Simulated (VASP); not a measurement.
# Cd2S (P3m1) in VASP: notebook

Runs on Cd2S. Level: LDA. Tasks: single point.

All numbers are computed with VASP 6.6.1; they aren't measurements. Logs are shortened: lines on timing, memory, paths and dates and some standing lists are left out, and cuts for length are marked.

### Step 1. The cell of the first run

The structure is trigonal, space group P3m1 (No. 156). The conventional cell has a = 3.283 Å, b = 3.283 Å, c = 5.748 Å, α = 90.00°, β = 90.00°, γ = 120.00°. Within 3.3 Å of Cd (site symmetry 3m) lie 3 S at 2.42 Å and 9 Cd at 2.71 to 3.28 Å. Cd (site symmetry 3m) has 1 S at 2.30 Å and 3 Cd at 2.71 Å within 3.0 Å. Within 3.0 Å of S (site symmetry 3m) lie 4 Cd at 2.30 to 2.42 Å.

### Step 2. Single point, LDA

INCAR reads:

```
SYSTEM = Cd2S
ALGO = Normal
EDIFF = 1E-7
ENCUT = 520
GGA = CA
ISIF = 2
ISMEAR = -1
LASPH = .True.
LCHARG = .False.
LREAL = .False.
LWAVE = .False.
NBANDS = 22
NELM = 60
PREC = Accurate
SIGMA = 0.1
```

KPOINTS reads:

```
k-points
0
Gamma
  10 10 6
  0 0 0
```

POSCAR reads:

```
Cd2S
1.0
    3.2829970995      0.0000000000      0.0000000000
   -1.6414985497      2.8431588887      0.0000000000
    0.0000000000      0.0000000000      5.7476611154
Cd S
2 1
Direct
    0.6666666667      0.3333333333      0.6012154548
    0.3333333333      0.6666666667      0.9376496441
    0.3333333333      0.6666666667      0.3382919011
```

Potentials or basis: VASP PAW LDA potentials, release 64 (Cd, S).

On the command line:

```console
$ cat potpaw_LDA.64/Cd/POTCAR potpaw_LDA.64/S/POTCAR > POTCAR
$ mpirun -np 1 vasp_std > vasp.out
```

OUTCAR:

```text
SYSTEM = Cd2S
   EDIFF = 1E-7
   ENCUT = 520
   GGA = CA
   ISIF = 2
   ISMEAR = -1
   LASPH = .True.
   LREAL = .False.
   NELM = 60
   PREC = Accurate

 ion  position               nearest neighbor table
   1  0.667  0.333  0.601-   3 2.42   3 2.42   3 2.42   2 2.71   2 2.71   2 2.71
   2  0.333  0.667  0.938-   3 2.30   1 2.71   1 2.71   1 2.71
   3  0.333  0.667  0.338-   2 2.30   1 2.42   1 2.42   1 2.42

  LATTYP: Found a hexagonal cell.
 ALAT       =     3.2829970995
 C/A-ratio  =     1.7507359712

  Lattice vectors:

 A1 = (   3.2829970995,   0.0000000000,   0.0000000000)
 A2 = (  -1.6414985497,   2.8431588887,   0.0000000000)
 A3 = (   0.0000000000,   0.0000000000,   5.7476611154)

Analysis of symmetry for initial positions (statically):
=====================================================================
 Subroutine PRICEL returns:
 Original cell was already a primitive cell.

 Routine SETGRP: Setting up the symmetry group for a
 hexagonal supercell.

 Subroutine GETGRP returns: Found  6 space group operations
 (whereof  6 operations were pure point group operations)
 out of a pool of 24 trial point group operations.

The static configuration has the point symmetry C_3v.

Analysis of symmetry for dynamics (positions and initial velocities):
=====================================================================
 Subroutine PRICEL returns:
 Original cell was already a primitive cell.

 Routine SETGRP: Setting up the symmetry group for a
 hexagonal supercell.

 Subroutine GETGRP returns: Found  6 space group operations
 (whereof  6 operations were pure point group operations)
 out of a pool of 24 trial point group operations.

The dynamic configuration has the point symmetry C_3v.

 Subroutine INISYM returns: Found  6 space group operations
 (whereof  6 operations are pure point group operations),
 and found     1 'primitive' translations

----------------------------------------------------------------------------------------

                                     Primitive cell

  volume of cell :      53.6491

  direct lattice vectors                    reciprocal lattice vectors
     3.282997100  0.000000000  0.000000000     0.304599721  0.175860731  0.000000000
    -1.641498550  2.843158889  0.000000000     0.000000000  0.351721462  0.000000000
     0.000000000  0.000000000  5.747661115     0.000000000  0.000000000  0.173983814

  length of vectors
     3.282997100  3.282997099  5.747661115     0.351721462  0.351721462  0.173983814

  position of ions in fractional coordinates (direct lattice)
     0.666666667  0.333333333  0.601215455
     0.333333333  0.666666667  0.937649644
     0.333333333  0.666666667  0.338291901

  ion indices of the primitive-cell ions
   primitive index   ion index
                 1           1
                 2           2
                 3           3

----------------------------------------------------------------------------------------

 KPOINTS: k-points

Automatic generation of k-mesh.
 Grid dimensions read from file:
 generate k-points for:   10   10    6

 Generating k-lattice:

  Cartesian coordinates                     Fractional coordinates (reciprocal lattice)
     0.030459972  0.017586073  0.000000000     0.100000000  0.000000000  0.000000000
     0.000000000  0.035172146  0.000000000     0.000000000  0.100000000  0.000000000
     0.000000000  0.000000000  0.028997302     0.000000000  0.000000000  0.166666667

  Length of vectors
     0.035172146  0.035172146  0.028997302

  Shift w.r.t. Gamma in fractional coordinates (k-lattice)
     0.000000000  0.000000000  0.000000000

 Subroutine IBZKPT returns following result:
 ===========================================

 Found     72 irreducible k-points:

 Following reciprocal coordinates:
            Coordinates               Weight
  0.000000  0.000000  0.000000      1.000000
  0.100000  0.000000  0.000000      6.000000
  0.200000  0.000000  0.000000      6.000000
  0.300000  0.000000  0.000000      6.000000
  0.400000  0.000000  0.000000      6.000000
  0.500000  0.000000  0.000000      3.000000
[... 16 lines left out ...]
  0.000000  0.400000  0.166667      6.000000
  0.500000  0.000000  0.166667      6.000000
 [... further k-points ...]
   k-points           NKPTS =     72   k-points in BZ     NKDIM =     72   number of bands    NBANDS=     22
   number of dos      NEDOS =    301   number of ions     NIONS =      3
   total plane-waves  NPLWV =  27648
   dimension x,y,z NGX =    24 NGY =   24 NGZ =   48
   dimension x,y,z NGXF=    48 NGYF=   48 NGZF=   96
   ions per type =               2   1
   NGX,Y,Z   is equivalent  to a cutoff of  12.15, 12.15, 13.88 a.u.
   NGXF,Y,Z  is equivalent  to a cutoff of  24.31, 24.31, 27.77 a.u.
 SYSTEM =  Cd2S
   PREC   = accura    normal or accurate (medium, high low for compatibility)
   ISTART =      0    job   : 0-new  1-cont  2-samecut
   ICHARG =      2    charge: 1-file 2-atom 10-const
   ISPIN  =      1    spin polarized calculation?
   LNONCOLLINEAR =      F non collinear calculations
   LSORBIT =      F    spin-orbit coupling
   LASPH  =      T    aspherical Exc in radial PAW
   ENCUT  =  520.0 eV  38.22 Ry    6.18 a.u.   6.10  6.10 10.69*2*pi/ulx,y,z
   NELM   =     60;   NELMIN=  2; NELMDL= -5     # of ELM steps
   EDIFF  = 0.1E-06   stopping-criterion for ELM
   LREAL  =      F    real-space projection
   EDIFFG = 0.1E-05   stopping-criterion for IOM
   NSW    =      0    number of steps for IOM
   IBRION =     -1    ionic relax: 0-MD 1-quasi-New 2-CG
   NFREE  =      0    steps in history (QN), initial steepest desc. (CG)
   ISIF   =      2    stress and relaxation
   ISYM   =      2    0-nonsym 1-usesym 2-fastsym
   POTIM  = 0.5000    time-step for ionic-motion
   TEBEG  =    0.0;   TEEND  =   0.0 temperature during run
   PSTRESS=    0.0 pullay stress
   NELECT =      30.0000    total number of electrons
   NUPDOWN=      -1.0000    fix difference up-down
   EMIN   =  10.00;   EMAX   =-10.00  energy-range for DOS
   EFERMI =   0.00;   METHOD = LEGACY
   ISMEAR =    -1;   SIGMA  =   0.10  broadening in eV -4-tet -1-fermi 0-gaus
   EFERMI_NEDOS =   21; number of points for ismear=-14 and -15
   IALGO  =     38    algorithm
   IMIX   =      4    mixing-type and parameters
     AMIX     =   0.40;   BMIX     =  1.00
     AMIX_MAG =   1.60;   BMIX_MAG =  1.00
  volume/ion in A,a.u.               =      17.88       120.68
  Fermi-wavevector in a.u.,A,eV,Ry     =   1.348738  2.548746 24.750286  1.819095
  Thomas-Fermi vector in A             =   2.476382
   LORBIT       =      0    0 simple, 1 ext, 2 COOP (PROOUT), +10 PAW based schemes
   GGA     = CA    functional components
   LHFCALC =     F    Hartree Fock is set to
   AEXX    =    0.0000 exact exchange contribution
   IVDW    =     0    specifies the selected vdW correction
   LEPSILON=     F    determine dielectric tensor
   LRPA    =     F    only Hartree local field effects (RPA)
 non-spin polarized calculation
  energy-cutoff  :      520.00
  volume of cell :       53.65
 maximum number of plane-waves:      1464
   NGX = 13   NGY = 13   NGZ = 21

 number of electron      30.0000006 magnetization

 Free energy of the ion-electron system (eV)
  ---------------------------------------------------
  ext. energy  EPLUGINS =         0.00000000
  ---------------------------------------------------
  free energy    TOTEN  =        -7.30022398 eV

  energy without entropy =       -7.27292193  energy(sigma->0) =       -7.28657296

 E-fermi :   4.6357     XC(G=0): -11.6814

 val. band max:        4.6330735506   @ k =   0.4000   0.1000   0.1667
 cond. band min:       4.6434005569   @ k =   0.1000   0.0000   0.0000
 fundamental gap:      0.0103270063
 Fermi energy:         4.6356741159

 k-point     1 :       0.0000    0.0000    0.0000
  band No.  band energies     occupation
      1     -10.0512      2.00000
      2      -5.4601      2.00000
      3      -5.2315      2.00000
      4      -5.2315      2.00000
      5      -5.0886      2.00000
      6      -5.0886      2.00000
[... 14 lines left out ...]
     21      15.9669      0.00000
     22      15.9669      0.00000

 k-point     2 :       0.1000    0.0000    0.0000
  band No.  band energies     occupation
      1      -9.9496      2.00000
      2      -5.4524      2.00000
      3      -5.2257      2.00000
      4      -5.2128      2.00000
      5      -5.1128      2.00000
      6      -5.0278      2.00000
[... 14 lines left out ...]
     21      15.0968      0.00000
     22      15.5981      0.00000

 k-point     3 :       0.2000    0.0000    0.0000
  band No.  band energies     occupation
      1      -9.6725      2.00000
      2      -5.4857      2.00000
      3      -5.2653      2.00000
      4      -5.2295      2.00000
      5      -5.0069      2.00000
      6      -4.8609      2.00000
[... 14 lines left out ...]
     21      14.4090      0.00000
     22      14.8960      0.00000

 k-point     4 :       0.3000    0.0000    0.0000
  band No.  band energies     occupation
      1      -9.3057      2.00000
      2      -5.5519      2.00000
      3      -5.3561      2.00000
      4      -5.2625      2.00000
      5      -4.9615      2.00000
      6      -4.7703      2.00000
[... 14 lines left out ...]
     21      14.1999      0.00000
     22      14.6472      0.00000

 k-point     5 :       0.4000    0.0000    0.0000
  band No.  band energies     occupation
      1      -8.9882      2.00000
      2      -5.5996      2.00000
      3      -5.4096      2.00000
      4      -5.3032      2.00000
      5      -5.1166      2.00000
      6      -4.8127      2.00000
[... 417 lines left out ...]
 k-point    22 :       0.4000    0.0000    0.1667
  band No.  band energies     occupation
      1      -8.9640      2.00000
      2      -5.6845      2.00000
      3      -5.3216      2.00000
      4      -5.2816      2.00000
      5      -5.1963      2.00000
      6      -4.7086      2.00000
[... 14 lines left out ...]
     21      14.5606      0.00000
     22      15.0489      0.00000

 k-point    23 :       0.0000    0.4000    0.1667
  band No.  band energies     occupation
      1      -8.9572      2.00000
      2      -5.6474      2.00000
      3      -5.4068      2.00000
      4      -5.2858      2.00000
      5      -5.2179      2.00000
      6      -4.7884      2.00000
[... 14 lines left out ...]
     21      14.6040      0.00000
     22      14.8119      0.00000

 k-point    24 :       0.5000    0.0000    0.1667
  band No.  band energies     occupation
      1      -8.8361      2.00000
      2      -5.6721      2.00000
      3      -5.3701      2.00000
      4      -5.2997      2.00000
      5      -5.2991      2.00000
      6      -4.7469      2.00000
[... 14 lines left out ...]
     21      14.3959      0.00000
     22      15.1013      0.00000

 [... further k-points ...]
[... 5 lines left out ...]
  --------------------------------------------------------------------------------------
  -------------------------------------------------------------------------------------
  Total        7.0550430      7.0550430      7.4018077      0.0000000     -0.0000000      0.0000000
  in kB      210.6917162    210.6917162    221.0474955      0.0000000     -0.0000000      0.0000000
  external PRESSURE =     214.1436427 kB  Pullay stress =       0.0000000 kB

 VOLUME and BASIS-vectors are now :
 -----------------------------------------------------------------------------
  energy-cutoff  :      520.00
  volume of cell :       53.65
      direct lattice vectors                 reciprocal lattice vectors
     3.282997100  0.000000000  0.000000000     0.304599721  0.175860731  0.000000000
    -1.641498550  2.843158889  0.000000000     0.000000000  0.351721462  0.000000000
     0.000000000  0.000000000  5.747661115     0.000000000  0.000000000  0.173983814

 POSITION                                       TOTAL-FORCE (eV/Angst)
 -----------------------------------------------------------------------------------
      1.64150      0.94772      3.45558         0.000000      0.000000      0.031373
     -0.00000      1.89544      5.38929         0.000000      0.000000      0.025025
     -0.00000      1.89544      1.94439        -0.000000     -0.000000     -0.056398
 -----------------------------------------------------------------------------------
    total drift:                                0.000000     -0.000000     -0.000289

  FREE ENERGIE OF THE ION-ELECTRON SYSTEM (eV)
  ---------------------------------------------------
  free  energy   TOTEN  =        -7.3002239798 eV

  energy  without entropy=       -7.2729219303  energy(sigma->0) =       -7.28657296
```

It took 26 s on 1 thread of Intel Xeon 6975P-C (Granite Rapids), shared host; peak memory 0.2 GiB.

Results:

```
Free energy            : -7.3002 eV
Pressure               : 21.4 GPa
Largest force          : 0.056 eV/Å
Band gap on the k mesh : zero (bands 15 and 16 overlap by 0.84 eV)
```

Forces on the atoms (eV/Å):
```
Cd   0.000  0.000  0.031
Cd   0.000  0.000  0.025
S    0.000  0.000 -0.056
```

Caveat: the cell stands under pressure.

(Continued in part 2 of 2.)
